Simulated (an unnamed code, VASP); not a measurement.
**Cross-check of Ti9Al44O84 (glassy 29TiO2-71Al2O3 (mol %)) between VASP and the unnamed code**

Wanted: the spread between two codes on one cell, functional and k mesh. The cell is taken from a series of runs on this material, whose earlier steps may have relaxed, scaled, displaced or heated it; both programs get it as it stands.

Program: the unnamed code. Level of theory: plane waves, with VASP 6.6.1 beside it; RPBE. Results are calculated unless marked as measured.

### Step 1. The starting structure

The cell holds 137 atoms: 9 Ti, 44 Al and 84 O. Cell: a = 11.468 Å, b = 11.468 Å, c = 11.468 Å, α = 90.0°, β = 90.0°, γ = 90.0°. As first built, before any earlier steps moved the atoms or strained the cell (in the runner's words): 137 atoms (9 Ti, 44 Al, 84 O) placed at random at 3.12 g/cm^3, melted at 4000 K for 10 ps at fixed volume with the Morse and Coulomb pair potential with partial charges (Pedone, Malavasi, Menziani, Cormack and Segre, J. Phys. Chem. B 110, 11780 (2006)). Quenched from 4000 K to 300 K at 100 K/ps and fixed volume, held 10 ps at zero pressure.

### Step 2. The unnamed code: single point, RPBE

The unnamed code runs on its PAW soft_1 files.

With cell and atoms fixed, the geometry can't cause a difference; cores, projectors, grids and the points listed under the comparison can.

Contents of input.yaml:

```yaml
crystal:
  lattice:
    - [11.46846, 0.0, 0.0]
    - [0.0, 11.46846, 0.0]
    - [0.0, 0.0, 11.46846]
  atoms:
    - { symbol: Ti, position: [0.4085, 0.89072, 0.32571] }
    - { symbol: Ti, position: [0.18098, 0.735, 0.57824] }
    - { symbol: Ti, position: [0.13027, 0.51672, 0.15859] }
    - { symbol: Ti, position: [0.7374, 0.09475, 0.94316] }
    - { symbol: Ti, position: [0.78755, 0.28784, 0.18415] }
    - { symbol: Ti, position: [0.04671, 0.15751, 0.10301] }
    - { symbol: Ti, position: [0.40561, 0.60807, 0.4252] }
    - { symbol: Ti, position: [0.64429, 0.57798, 0.5481] }
    - { symbol: Ti, position: [0.82114, 0.96481, 0.57956] }
    - { symbol: Al, position: [0.9261, 0.48404, 0.01369] }
    - { symbol: Al, position: [0.24729, 0.30978, 0.24915] }
    - { symbol: Al, position: [0.60511, 0.0526, 0.15137] }
    - { symbol: Al, position: [0.49889, 0.70468, 0.70212] }
    - { symbol: Al, position: [0.21445, 0.06602, 0.85554] }
    - { symbol: Al, position: [0.90431, 0.05735, 0.32146] }
    - { symbol: Al, position: [0.54117, 0.63223, 0.09655] }
    - { symbol: Al, position: [0.52491, 0.23854, 0.30052] }
    - { symbol: Al, position: [0.74974, 0.77202, 0.73009] }
    - { symbol: Al, position: [0.36858, 0.8406, 0.84429] }
    - { symbol: Al, position: [0.15964, 0.95184, 0.2326] }
    - { symbol: Al, position: [0.29788, 0.35809, 0.49384] }
    - { symbol: Al, position: [0.19239, 0.42209, 0.93688] }
    - { symbol: Al, position: [0.61822, 0.85049, 0.98357] }
    - { symbol: Al, position: [0.77092, 0.73338, 0.18434] }
    - { symbol: Al, position: [0.91156, 0.92869, 0.09035] }
    - { symbol: Al, position: [0.08629, 0.12571, 0.66904] }
    - { symbol: Al, position: [0.87358, 0.54812, 0.28514] }
    - { symbol: Al, position: [0.65948, 0.12793, 0.43983] }
    - { symbol: Al, position: [0.68316, 0.56183, 0.86768] }
    - { symbol: Al, position: [0.52665, 0.37971, 0.88884] }
[... 101 atom lines left out ...]
    - { symbol: O, position: [0.45163, 0.05386, 0.63052] }
    - { symbol: O, position: [0.49604, 0.93384, 0.19835] }
    - { symbol: O, position: [0.80115, 0.40612, 0.30453] }
    - { symbol: O, position: [0.5531, 0.24372, 0.45239] }
    - { symbol: O, position: [0.60921, 0.44083, 0.60945] }
    - { symbol: O, position: [0.07499, 0.41726, 0.03472] }
kpoints:
  mp_grid: { grid: [1, 1, 1] }
hamiltonian:
  xc: rpbe
  pseudopotentials: { kind: paw, paw: { folder: soft_1 } }
scf:
  occupations: { method: fixed }
output:
  forces: true
  stress: true
  populations: true
  dos:
    method: { smearing: { sigma: 0.08 } }
    de: 0.1
    projected: { site_lists: { Al: [Al], O: [O], Ti: [Ti] } }
  eigenvalues: true
```

Started as:

```
> dft run input.yaml --threads 4 --pin off --max-ram 8192MiB --backend cpu --events-out ev --progress --plain --runs-dir out
```

Numbers of over 12 decimals in the logs are rounded to 6 here.

What it wrote:

```text
Engine: dft, x86_64-unknown-linux-gnu
Pseudopotentials: kind: paw
Pseudopotential: Ti, paw, valence charge 12, recommended cutoff 420 eV (normal), soft_1/Ti.paw
Pseudopotential: Al, paw, valence charge 3, recommended cutoff 420 eV (normal), soft_1/Al.paw
Pseudopotential: O, paw, valence charge 6, recommended cutoff 420 eV (normal), soft_1/O.paw
Functional definition: RPBE
  parameter kappa = 0.804
  parameter beta = 0.066725
  exchange = rpbe_x(kappa = kappa, mu = beta*pi^2/3)
  correlation = pbe_c(beta = beta)
Crystal: 137 atoms, lattice volume = 1508.396 Å³
Basis set: ecut = 420 eV, 29423 PW (Γ), exchange–correlation on 160×160×160 points (8 copies of the dense FFT grid, shifted against one another)
Bands: 509, of which v1, the nominal top of the filled ones, is band 372 counted from 1 (371 counted from 0)
Symmetry: 1 space group operations
Space group: P1 (ITA 1), of the structure as read, at distance tolerance 1.1e-4 Å
k-points: 1
Non-local potential: Ti, projectors of the file, l = 0: 3, l = 1: 2, l = 2: 3, l = 3: 1
Non-local potential: Al, projectors of the file, l = 0: 2, l = 1: 2, l = 2: 1
Non-local potential: O, projectors of the file, l = 0: 2, l = 1: 2, l = 2: 1
PAW form: soft (Blöchl's): semilocal exchange-correlation on the pseudo side does not see the compensation charge
PAW frozen core: Ti, regenerated for the run's functional, and the local potential with it (the file was generated under x = pbe(κ = 0.804, μ = 0.219515), c = pbe(β = 0.066725))
PAW frozen core: Al, regenerated for the run's functional, and the local potential with it (the file was generated under x = pbe(κ = 0.804, μ = 0.219515), c = pbe(β = 0.066725))
PAW frozen core: O, regenerated for the run's functional, and the local potential with it (the file was generated under x = pbe(κ = 0.804, μ = 0.219515), c = pbe(β = 0.066725))
PAW one-centre angular grid: Ti, 590 points (default); XC on 64 Gauss nodes
PAW one-centre angular grid: Al, 110 points (default); XC on 64 Gauss nodes
PAW one-centre angular grid: O, 110 points (default); XC on 64 Gauss nodes
Initial density: superposition of atomic densities (chi_scale 0.1, normalization cell, long waves kept (reshape's long-wave potential 0.65 eV rms))
Initial wavefunctions: pseudopotential atomic-orbital guess
Functional: x = rpbe, c = pbe(β = 0.066725)
SCF iter   1: F=—  HF=-94368.325868 eV  |F-HF|=—  |Δ(HF+E_count)|=         —  Δρ=1.16e-1  dr2=2.71e2  ethr=3.10e-3  ⟨swp⟩=5.0  Hψ=1670  notcnv=0  defer=130
preconditioner: auto → Resta (q_TF=auto, 2.425 Å⁻¹)  ε∞=4.1  [insulator: Δε(μ)=0.082 eV  Ē_g=14.055 eV  n_scr=364 (ndim 8)  ℏωp=24.8 eV  f_vac=0.007  ε∞_Penn≈4.1]
SCF iter   2: F=—  HF=-94309.188606 eV  |F-HF|=—  |Δ(HF+E_count)|=    5.91e1  Δρ=5.42e-2  dr2=4.41e1  ethr=3.10e-3  ⟨swp⟩=3.0  Hψ=970  notcnv=0  defer=131
SCF iter   3: F=—  HF=-94303.878432 eV  |F-HF|=—  |Δ(HF+E_count)|=    5.31e0  Δρ=3.76e-2  dr2=2.04e1  ethr=3.10e-3  ⟨swp⟩=2.0  Hψ=953  notcnv=0  defer=133
SCF iter   4: F=—  HF=-94302.145048 eV  |F-HF|=—  |Δ(HF+E_count)|=    1.73e0  Δρ=1.57e-2  dr2=3.88e0  ethr=2.74e-3  ⟨swp⟩=3.0  Hψ=1190  notcnv=0  defer=132
SCF iter   5: F=—  HF=-94302.403670 eV  |F-HF|=—  |Δ(HF+E_count)|=   2.59e-1  Δρ=6.26e-3  dr2=6.30e-1  ethr=5.21e-4  ⟨swp⟩=3.0  Hψ=742  notcnv=0  defer=135
SCF iter   6: F=—  HF=-94302.469991 eV  |F-HF|=—  |Δ(HF+E_count)|=   6.63e-2  Δρ=2.32e-3  dr2=9.46e-2  ethr=8.47e-5  ⟨swp⟩=2.0  Hψ=944  notcnv=0  defer=135
SCF iter   7: F=—  HF=-94302.545869 eV  |F-HF|=—  |Δ(HF+E_count)|=   7.59e-2  Δρ=1.41e-3  dr2=3.64e-2  ethr=1.27e-5  ⟨swp⟩=3.0  Hψ=737  notcnv=0  defer=135
SCF iter   8: F=—  HF=-94302.576010 eV  |F-HF|=—  |Δ(HF+E_count)|=   3.01e-2  Δρ=6.67e-4  dr2=8.28e-3  ethr=4.89e-6  ⟨swp⟩=3.0  Hψ=736  notcnv=0  defer=135
SCF iter   9: F=—  HF=-94302.582054 eV  |F-HF|=—  |Δ(HF+E_count)|=   6.04e-3  Δρ=2.75e-4  dr2=1.49e-3  ethr=1.11e-6  ⟨swp⟩=2.0  Hψ=736  notcnv=0  defer=135
SCF iter  10: F=—  HF=-94302.583698 eV  |F-HF|=—  |Δ(HF+E_count)|=   1.64e-3  Δρ=2.08e-4  dr2=7.47e-4  ethr=2.00e-7  ⟨swp⟩=2.0  Hψ=733  notcnv=0  defer=135
SCF iter  11: F=—  HF=-94302.583942 eV  |F-HF|=—  |Δ(HF+E_count)|=   2.44e-4  Δρ=8.70e-5  dr2=1.30e-4  ethr=1.00e-7  ⟨swp⟩=2.0  Hψ=734  notcnv=0  defer=135
SCF iter  12: F=—  HF=-94302.584028 eV  |F-HF|=—  |Δ(HF+E_count)|=   8.53e-5  Δρ=2.98e-5  dr2=1.61e-5  ethr=1.74e-8  ⟨swp⟩=2.0  Hψ=654  notcnv=0  defer=132
SCF iter  13: F=—  HF=-94302.583789 eV  |F-HF|=—  |Δ(HF+E_count)|=   2.38e-4  Δρ=2.09e-5  dr2=7.16e-6  ethr=2.16e-9  ⟨swp⟩=2.0  Hψ=879  notcnv=0  defer=132
SCF iter  14: F=—  HF=-94302.583792 eV  |F-HF|=—  |Δ(HF+E_count)|=   3.19e-6  Δρ=1.13e-5  dr2=2.04e-6  ethr=9.63e-10  ⟨swp⟩=2.0  Hψ=745  notcnv=0  defer=132
[...]
atom 129  O      0.11112240     0.03320848     0.11977319
  atom 130  O     -0.02206673    -0.01135188    -0.00504809
  atom 131  O     -0.09693545    -0.01249323    -0.08986817
  atom 132  O      0.04504430     0.04226804     0.06041399
  atom 133  O      0.15365309     0.06900133    -0.08922201
  atom 134  O     -0.11561556    -0.01666326     0.02518927
  atom 135  O      0.00502981     0.01116079     0.04721491
  atom 136  O     -0.00145799    -0.06763999     0.03559008
  atom 137  O     -0.11846776    -0.18813467    -0.33080657
  max |Σ_I F_I| component: 1.28e-4 eV/Å
--- Stress (GPa, compression-positive) ---
        8.865705       0.322947      -0.431974
        0.322954      11.794694       1.001248
       -0.431990       1.001253      10.664432
  P = ⅓ Tr σ = 10.4416 GPa (104.416 kbar)
--- Band table (eV) ---
  k-point 0: bands = [... 368 lower, 5.6509, 5.7233, 6.7953, 7.4273, 8.5854, 8.6307, 8.8867, 8.9180, ... 133 higher]
--- Löwdin populations: 137 sites ---
  site symbol       q [e]
     0     Ti     10.5386
     1     Ti     10.5455
     2     Ti     10.4880
     3     Ti     10.4928
     4     Ti     10.5556
     5     Ti     10.5372
     6     Ti     10.5293
     7     Ti     10.5514
     8     Ti     10.4821
     9     Al      1.7256
    10     Al      1.6952
    11     Al      1.6956
    12     Al      1.6623
    13     Al      1.6232
    14     Al      1.7134
    15     Al      1.6137
    16     Al      1.6005
    17     Al      1.7057
    18     Al      1.6476
    19     Al      1.7134
    20     Al      1.6472
    21     Al      1.6892
    22     Al      1.6337
    23     Al      1.5745
[...]
129      O      6.8356
   130      O      6.8301
   131      O      6.8369
   132      O      6.7099
   133      O      6.7682
   134      O      6.8519
   135      O      6.6988
   136      O      6.7704
  spilling = 0.006948 (of n_electrons = 744.000000)
```

Wall time 29 s (4 threads of AMD EPYC 9R14 (Zen 4), shared host); peak memory 2.4 GiB.

Reading the cycles: dr2 is the Hartree energy of the density residual (eV), the measure of convergence; HF is the Harris–Foulkes estimate of the energy, which meets the free energy F at convergence.

### Step 3. VASP: single point, RPBE

The same cell, functional and mesh now go to VASP, with its own data sets.

Lines of VASP's logs that name or quote its potential files are left out.

Contents of INCAR:

```
SYSTEM = Ti9Al44O84
PREC = Accurate
ENCUT = 600
EDIFF = 1E-06
NELM = 120
ISMEAR = 0
SIGMA = 0.01
LREAL = Auto
ALGO = Normal
GGA = RP
NBANDS = 467
LASPH = .TRUE.
LORBIT = 11
LWAVE = .FALSE.
LCHARG = .FALSE.
ISIF = 2
GGA_COMPAT = .FALSE.
EFERMI = MIDGAP
```

Contents of POSCAR:

```
Ti9Al44O84
1.0
   11.4684600000      0.0000000000      0.0000000000
    0.0000000000     11.4684600000      0.0000000000
    0.0000000000      0.0000000000     11.4684600000
Ti Al O
9 44 84
Direct
    0.4085000000      0.8907200000      0.3257100000
    0.1809800000      0.7350000000      0.5782400000
    0.1302700000      0.5167200000      0.1585900000
    0.7374000000      0.0947500000      0.9431600000
    0.7875500000      0.2878400000      0.1841500000
    0.0467100000      0.1575100000      0.1030100000
    0.4056100000      0.6080700000      0.4252000000
    0.6442900000      0.5779800000      0.5481000000
    0.8211400000      0.9648100000      0.5795600000
    0.9261000000      0.4840400000      0.0136900000
    0.2472900000      0.3097800000      0.2491500000
    0.6051100000      0.0526000000      0.1513700000
    0.4988900000      0.7046800000      0.7021200000
    0.2144500000      0.0660200000      0.8555400000
    0.9043100000      0.0573500000      0.3214600000
    0.5411700000      0.6322300000      0.0965500000
    0.5249100000      0.2385400000      0.3005200000
    0.7497400000      0.7720200000      0.7300900000
    0.3685800000      0.8406000000      0.8442900000
    0.1596400000      0.9518400000      0.2326000000
    0.2978800000      0.3580900000      0.4938400000
    0.1923900000      0.4220900000      0.9368800000
    0.6182200000      0.8504900000      0.9835700000
    0.7709200000      0.7333800000      0.1843400000
    0.9115600000      0.9286900000      0.0903500000
    0.0862900000      0.1257100000      0.6690400000
    0.8735800000      0.5481200000      0.2851400000
    0.6594800000      0.1279300000      0.4398300000
    0.6831600000      0.5618300000      0.8676800000
    0.5266500000      0.3797100000      0.8888400000
[... 101 atom lines left out ...]
    0.4516300000      0.0538600000      0.6305200000
    0.4960400000      0.9338400000      0.1983500000
    0.8011500000      0.4061200000      0.3045300000
    0.5531000000      0.2437200000      0.4523900000
    0.6092100000      0.4408300000      0.6094500000
    0.0749900000      0.4172600000      0.0347200000
```

Contents of KPOINTS:

```
Automatic mesh
0
Gamma
1 1 1
0 0 0
```

PAW data sets: Ti_sv, Al and O (PBE family, release 64).

Started as:

```
> export OMP_NUM_THREADS=3
> mpirun -np 1 vasp_gam
```

What it wrote:

```text
[banner, memory and clock lines left out]
running    1 mpi-ranks, on    1 nodes
[...]
Offloading initialized ...    1 GPUs detected
[...]
|                                                                             |
|               ----> ADVICE to this user running VASP <----                  |
|                                                                             |
|     You enforced a specific xc type in the INCAR file but a different       |
|     [... a line on the potential file left out ...]
|     I HOPE YOU KNOW WHAT YOU ARE DOING!                                     |
|                                                                             |

 LDA part: xc-table for (Slater+PW92), standard interpolation
 POSCAR, INCAR and KPOINTS ok, starting setup
[...]
entering main loop
       N       E                     dE             d eps       ncg     rms          rms(c)
DAV:   1     0.989877239484E+04    0.98988E+04   -0.45986E+05   934   0.188E+03
DAV:   2     0.320514499515E+03   -0.95783E+04   -0.89767E+04  1078   0.483E+02
DAV:   3    -0.108850975532E+04   -0.14090E+04   -0.13849E+04  1049   0.196E+02
DAV:   4    -0.117886369000E+04   -0.90354E+02   -0.89889E+02  1300   0.509E+01
[...]
DAV:  18    -0.992478041370E+03   -0.85326E-05   -0.62542E-05  1108   0.209E-02    0.128E-02
DAV:  19    -0.992478043990E+03   -0.26207E-05   -0.24855E-05  1148   0.125E-02    0.889E-03
DAV:  20    -0.992478043705E+03    0.28584E-06   -0.94403E-06  1076   0.754E-03
   1 F= -.99247804E+03 E0= -.99247804E+03  d E =0.000000E+00
```

OUTCAR, selected parts (step 3):

```text
  Total       78.2849018    105.9734146     95.1322899      3.2941814      9.4072660     -4.1426294
  in kB       83.1521113    112.5621029    101.0469526      3.4989906      9.9921442     -4.4001892
  external PRESSURE =      98.9203889 kB  Pullay stress =       0.0000000 kB

 POSITION                                       TOTAL-FORCE (eV/Angst)
 -----------------------------------------------------------------------------------
      4.68487     10.21519      3.73539        -0.657940      0.136013     -0.131312
      2.07556      8.42932      6.63152        -0.340393      0.162102     -0.473456
      1.49400      5.92598      1.81878         0.501833      1.681641      0.053178
[...]
9.28739      1.70651      4.74381        -0.208057      0.067272      0.120022
      9.24908      2.38269      9.54761        -0.043122      0.059205     -0.055466
      6.96697      1.21875      3.39810        -0.030278      0.060022      0.004956
      3.13330      9.84533      6.41832         0.183763      0.114046      0.167868
     10.00417      8.94471      0.88972        -0.183756     -0.028479     -0.232019
      0.24703      3.02882      8.06657         0.001985      0.001634      0.080276
      4.46846      7.90544      9.21984         0.121620      0.013714     -0.059274
      1.01588      9.52341      3.40258        -0.697517     -0.072585      0.344740
      3.07160      7.15081      5.80224         0.169454     -0.120510      0.013248
      0.71552      0.51459      3.82370         0.036221      1.459347      0.223592
[...]
-----------------------------------------------------------------------------------
    total drift:                                0.010112     -0.013740     -0.002295

  FREE ENERGIE OF THE ION-ELECTRON SYSTEM (eV)
  ---------------------------------------------------
  free  energy   TOTEN  =      -992.4780437046 eV

  energy  without entropy=     -992.4780437046  energy(sigma->0) =     -992.47804370

[... 3 further parts left out ...]
[key lines of the parts left out:]
E-fermi :   6.2337
```

The run ends at a pressure of 9.89 GPa, with forces up to 2.6 eV/Å.

### Step 4. Side by side

Known differences besides the potentials themselves: fixed occupations in the unnamed code, narrow Gaussian smearing in VASP; the cutoff is 420 eV in the unnamed code and 600 eV in VASP (PREC = Accurate, projectors in real space); the unnamed code makes its cores anew for this functional, VASP keeps those of its PBE data sets. Total energies have different zeros and are not compared.

The two programs side by side:

```
              quantity  unnamed  VASP  difference
        pressure (GPa)   10.44   9.89       +0.55
gap on the k mesh (eV)   1.158  1.125      +0.033
```

Forces on 10 of the 137 atoms, those with the largest forces and the largest differences (eV/Å; atoms numbered as in POSCAR):

```
atom         unnamed x, y, z            VASP x, y, z
 Ti3     0.495, 1.699, 0.044     0.502, 1.682, 0.053
 Ti5    0.348, -0.095, 0.030    0.298, -0.170, 0.099
Al15   1.116, -0.283, -0.049   1.112, -0.280, -0.047
Al20   -1.536, -1.372, 1.476   -1.521, -1.403, 1.465
Al43    2.134, 0.583, -1.457    2.121, 0.576, -1.444
Al45  -0.881, -0.474, -0.627  -0.865, -0.477, -0.614
 O58     0.137, 0.025, 0.186     0.193, 0.040, 0.286
 O82     0.045, 1.445, 0.220     0.036, 1.459, 0.224
 O84  -0.115, -0.036, -0.039   -0.048, 0.056, -0.141
O116   0.278, -1.444, -0.613   0.318, -1.361, -0.629
```

The forces differ by 27 meV/Å r.m.s., which is 9.0 % of the r.m.s. force of 0.296 eV/Å (both taken over all components). A gap on the mesh is an upper bound, since the band edges may lie between its points.

### Step 5. Summary of results

```yaml
r_m_s_force_difference_single_point_rpbe: 9.0 % of the r.m.s. force
difference_in_pressure_single_point_rpbe: 0.55 GPa
```

The r.m.s. force difference is 9.0 % of the r.m.s. force (single point, RPBE), beyond the 3 % picked in this series as the mark of a large difference. What causes the difference of the single point, RPBE pair stays open here. How closely two codes agree says nothing of how well the functional describes the real material.

[Lines on the potential files, build, host, timing and source positions are cut from VASP's logs without a mark.]

[Logs are printed without paths, hosts, clocks, repeated set-up lines and the standing remarks that a program may print on its own settings, such as how far it seeks lower states.]

[Hosts, paths, dates, database ids (printed as entryN), source tags and the programs' standing remarks are cut or masked in the printed files.]

[VASP runs that did not converge can be left out without a line of their own.]
